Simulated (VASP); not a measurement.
# Y4Si7Rh8 (a cell with a defect) in VASP: notebook, part 2 of 3

VASP 6.6.1. The steps go on from the part before.

**3. Single point, PBEsol**

The input, INCAR:

```
ALGO = Normal
EDIFF = 1E-6
ENCUT = 520
GGA = PS
ISIF = 2
ISMEAR = -1
LASPH = T
LCHARG = T
LELF = T
LREAL = Auto
LVHAR = T
LWAVE = F
NBANDS = 111
NELM = 80
PREC = Accurate
SIGMA = 0.05
```

The input, KPOINTS:

```
k-points
0
Gamma
  2 2 3
```

The input, POSCAR:

```
Y4Si7Rh8
1.0
    0.0000000000      7.9847920000      0.0000000000
    7.9847920000      0.0000000000      0.0000000000
    1.9961980000      1.9961980000     -4.9123440000
Rh Y Si
8 4 7
Direct
    0.3843170109      0.1275744433      0.4849076123
    0.1176659526      0.3706707898      0.5139935233
    0.3759551886      0.6257658287      0.5031099206
    0.1264511040      0.8752684808      0.5031105313
    0.8709213481      0.1327209041      0.4861162003
    0.6334068879      0.3702337207      0.4861149789
    0.8713565891      0.6169762621      0.5140010553
    0.6282603094      0.8836300172      0.4849108694
    0.0026335738     -0.0032415949      0.0043525046
    0.0045687025      0.5038821474     -0.0050075890
    0.4973520616     -0.0033349945      0.0027202899
    0.4974434574      0.5019481458      0.0043525046
    0.1841516272      0.1890276465      0.2522347783
    0.3180916125      0.3106293016      0.7481745985
    0.1835935405      0.6829077368      0.2572509173
    0.3145619411      0.8138767636      0.7573073058
    0.7077213063      0.2070361288      0.1727161209
    0.6897138684      0.6834632360      0.2522431247
    0.8113173012      0.8174080047      0.7481703236
```

Potentials or basis: VASP PAW PBE potentials, release 64 (Rh_pv, Y_sv, Si).

Started as:

```console
cat potpaw_PBE.64/Rh_pv/POTCAR potpaw_PBE.64/Y_sv/POTCAR potpaw_PBE.64/Si/POTCAR > POTCAR
mpirun -np 1 vasp_std > vasp.out
```

OUTCAR:

```text
EDIFF = 1E-6
   ENCUT = 520
   GGA = PS
   ISIF = 2
   ISMEAR = -1
   LASPH = T
   LREAL = Auto
   NELM = 80
   PREC = Accurate

 ion  position               nearest neighbor table
   1  0.384  0.128  0.485-  13 2.36  14 2.37  16 2.37  17 2.49   8 2.75   6 2.78   4 2.83   2 2.88
                            11 3.11  12 3.11  11 3.20   9 3.25
   2  0.118  0.371  0.514-  15 2.35  13 2.35  14 2.37   7 2.78   5 2.82   3 2.87   1 2.88  10 3.11
                             9 3.14  10 3.20  12 3.21
   3  0.376  0.626  0.503-  18 2.35  14 2.36  15 2.36  16 2.37   4 2.82   8 2.83   2 2.87   6 2.90
                            10 3.13  11 3.15  12 3.15  12 3.15
   4  0.126  0.875  0.503-  13 2.35  19 2.36  15 2.36  16 2.37   3 2.82   1 2.83   7 2.87   5 2.90
                            10 3.13  11 3.15   9 3.15   9 3.15
   5  0.871  0.133  0.486-  13 2.34  19 2.37  17 2.47   6 2.68   8 2.78   2 2.82   4 2.90  10 3.12
                             9 3.13  11 3.20   9 3.29
   6  0.633  0.370  0.486-  18 2.34  14 2.37  17 2.47   5 2.68   1 2.78   7 2.82   3 2.90  10 3.12
                            12 3.13  11 3.20  12 3.29
   7  0.871  0.617  0.514-  15 2.35  18 2.35  19 2.37   2 2.78   6 2.82   4 2.87   8 2.88  10 3.11
                            12 3.14  10 3.20   9 3.21
   8  0.628  0.884  0.485-  18 2.36  19 2.37  16 2.37  17 2.49   1 2.75   5 2.78   3 2.83   7 2.88
[... 241 lines left out ...]
      6     -38.1297      2.00000
[... 655 lines left out ...]
    107      10.6473      0.00000
    108      11.0029      0.00000
 [bands above 108 left out]

------------------------ aborting loop because EDIFF is reached ----------------------------------------

  FORCE on cell =-STRESS in cart. coord.  units (eV):
  Direction    XX          YY          ZZ          XY          YZ          ZX
  --------------------------------------------------------------------------------------
  -------------------------------------------------------------------------------------
  Total        1.4415226      1.4415226     -7.0682295      0.1845310     -0.1740333     -0.1740351
  in kB        7.3742193      7.3742193    -36.1580699      0.9439823     -0.8902806     -0.8902899
  external PRESSURE =      -7.1365437 kB  Pullay stress =       0.0000000 kB

 VOLUME and BASIS-vectors are now :
 -----------------------------------------------------------------------------
  energy-cutoff  :      520.00
  volume of cell :      313.20
      direct lattice vectors                 reciprocal lattice vectors
     0.000000000  7.984792000  0.000000000     0.000000000  0.125238078  0.050892201
     7.984792000  0.000000000  0.000000000     0.125238078  0.000000000  0.050892201
     1.996198000  1.996198000 -4.912344000     0.000000000  0.000000000 -0.203568805

 POSITION                                       TOTAL-FORCE (eV/Angst)
 -----------------------------------------------------------------------------------
      1.98663      4.03666     -2.38203        -0.022572     -0.021190     -0.031107
      3.98576      1.96557     -2.52491        -0.018328      0.018742      0.141882
      6.00092      4.00623     -2.47145         0.026913      0.007797      0.043394
      7.99314      2.01399     -2.47145         0.007797      0.026913      0.043394
      2.03013      7.92451     -2.38797        -0.061725      0.059157      0.099896
      3.92662      6.02800     -2.38796         0.059157     -0.061725      0.099896
[... 11 lines left out ...]
      5.96084      6.01075     -1.23911         0.020263     -0.008736      0.142645
      8.02033      7.97170     -3.67527        -0.004681      0.015753      0.008319
 -----------------------------------------------------------------------------------
    total drift:                                0.066479     -0.061280      0.003045

  FREE ENERGIE OF THE ION-ELECTRON SYSTEM (eV)
  ---------------------------------------------------
  free  energy   TOTEN  =      -152.4609893353 eV

  energy  without entropy=     -152.3854361884  energy(sigma->0) =     -152.42321276
```

Wall time 3.9 min (1 thread of Intel Xeon 6975P-C (Granite Rapids), shared host); peak memory 0.46 GiB.

What came out:

| Property | Result |
| --- | --- |
| Free energy | -152.4610 eV |
| Pressure | -0.7 GPa |
| Largest force | 1.135 eV/Å |
| Band gap on the k mesh | zero (bands 96 and 97 overlap by 0.86 eV) |

Forces on the atoms (eV/Å):
```
Rh  -0.023 -0.021 -0.031
Rh  -0.018  0.019  0.142
Rh   0.027  0.008  0.043
Rh   0.008  0.027  0.043
Rh  -0.062  0.059  0.100
Rh   0.059 -0.062  0.100
Rh   0.019 -0.018  0.142
Rh  -0.021 -0.023 -0.031
Y    0.069 -0.048  0.047
Y   -0.084 -0.084  0.067
Y    0.062  0.062  0.108
Y   -0.048  0.069  0.047
Si  -0.009  0.020  0.143
Si   0.016 -0.005  0.008
Si   0.011  0.011  0.077
Si  -0.011 -0.011 -0.021
Si  -0.011 -0.011 -1.135
Si   0.020 -0.009  0.143
Si  -0.005  0.016  0.008
```

Stress tensor (GPa, compression positive):
```
 0.74  0.09 -0.09
 0.09  0.74 -0.09
-0.09 -0.09 -3.62
```

Levels at points of the mesh, in eV from the Fermi level:
| k point | band 94 | band 95 | band 96 | band 97 | band 98 | band 99 |
| --- | --- | --- | --- | --- | --- | --- |
| (0.00, 0.00, 0.00) | -0.73 | -0.73 | -0.35 | -0.30 | -0.17 | 0.25 |
| (0.50, 0.00, 0.00) | -0.70 | -0.50 | -0.41 | -0.11 | -0.01 | 0.13 |
| (0.50, 0.50, 0.00) | -0.60 | -0.47 | -0.02 | 0.21 | 0.25 | 0.29 |

Caveat: the k points lie up to 0.43 Å⁻¹ apart, too coarse for converged energies and pressures of a metal; the PAW data sets were made with another functional, which shifts forces and pressure a little.

**4. Single point, PBEsol**

The input, INCAR:

```
SYSTEM = Y4Si7Rh8
PREC     = Accurate       ! precision mode
ENCUT    = 520            ! plane-wave cutoff, eV
EDIFF    = 1E-6           ! SCF threshold, eV
ISMEAR   = -1             ! smearing method
SIGMA    = 0.05           ! smearing width, eV
LREAL    = Auto         
LASPH    = .TRUE.         ! aspherical terms in the spheres
NELM     = 80             ! most SCF steps
ALGO     = Normal         ! electronic algorithm
ISIF     = 2              ! what is computed and relaxed
LWAVE    = .FALSE.        ! write WAVECAR
LCHARG   = .TRUE.         ! write CHGCAR
GGA      = PS             ! functional
LELF     = .TRUE.         ! ELF
LVHAR    = .TRUE.       
NBANDS   = 111            ! bands
```

The input, KPOINTS:

```
regular mesh
0
G
  2 2 3
  0 0 0
```

The input, POSCAR:

```
Y4Si7Rh8
1.0
    0.0000000000      7.9847920000      0.0000000000
    7.9847920000      0.0000000000      0.0000000000
    1.9961980000      1.9961980000     -4.9123440000
Rh Y Si
8 4 7
Direct
    0.3885239431      0.1297739343      0.4785648155
    0.1141896564      0.3697253047      0.5204906252
    0.3756811977      0.6252644054      0.5020658162
    0.1259377596      0.8750063640      0.5020660198
    0.8667312188      0.1346745791      0.4892483100
    0.6353490570      0.3660553797      0.4892430172
    0.8703985956      0.6135094994      0.5205006001
    0.6304479262      0.8878484947      0.4785684797
    0.0051959834     -0.0055925256      0.0023465376
    0.0080378986      0.5073631158     -0.0045536306
    0.4937402185     -0.0069349399      0.0055806352
    0.4950798307      0.5045232827      0.0023457233
    0.1821385737      0.1889063142      0.2565473835
    0.3190903796      0.3100726118      0.7463656861
    0.1828028387      0.6821291831      0.2569626639
    0.3169981069      0.8163252027      0.7511564744
    0.7297235897      0.2290523136      0.0871811909
    0.6895803840      0.6814615751      0.2565567477
    0.8107489173      0.8184184972      0.7463605969
```

Started as:

```console
cat potpaw_PBE.64/Rh_pv/POTCAR potpaw_PBE.64/Y_sv/POTCAR potpaw_PBE.64/Si/POTCAR > POTCAR
mpirun -np 1 vasp_std > vasp.out
```

Wall time 9.4 min (1 thread of Intel Xeon Platinum 8488C (Sapphire Rapids), shared host); peak memory 0.47 GiB.

The run converged. Its results:

- Free energy: -151.7895 eV
- Pressure: -2.0 GPa
- Largest force: 1.516 eV/Å
- Band gap on the k mesh: zero (bands 96 and 97 overlap by 0.86 eV)

Forces on the atoms (eV/Å):
```
Rh  -0.015  0.044  0.068
Rh  -0.012  0.001  0.102
Rh   0.031  0.011  0.046
Rh   0.011  0.031  0.046
Rh  -0.102 -0.053  0.286
Rh  -0.053 -0.102  0.286
Rh   0.001 -0.012  0.102
Rh   0.044 -0.015  0.068
Y    0.019 -0.015  0.049
Y   -0.008 -0.008  0.072
Y    0.029  0.029  0.086
Y   -0.015  0.019  0.049
Si   0.010  0.002  0.085
Si  -0.010  0.022  0.027
Si   0.002  0.002  0.026
Si   0.011  0.011  0.005
Si   0.033  0.033 -1.515
Si   0.002  0.010  0.085
Si   0.022 -0.010  0.027
```

Stress tensor (GPa, compression positive):
```
 0.35  0.19 -0.40
 0.19  0.35 -0.40
-0.40 -0.40 -6.66
```

Levels at points of the mesh, in eV from the Fermi level:
```csv
k point,band 93,band 94,band 95,band 96,band 97,band 98,band 99,band 100
"(0.00, 0.00, 0.00)",-0.74,-0.68,-0.66,-0.41,-0.26,-0.06,0.06,0.22
"(0.50, 0.00, 0.00)",-0.84,-0.78,-0.46,-0.43,-0.14,-0.05,0.05,0.42
"(0.50, 0.50, 0.00)",-0.73,-0.69,-0.57,0.06,0.10,0.24,0.30,0.36
```

Caveat: the k points lie up to 0.43 Å⁻¹ apart, too coarse for converged energies and pressures of a metal; the PAW data sets were made with another functional, which shifts forces and pressure a little.

[end of part 2 of 3]
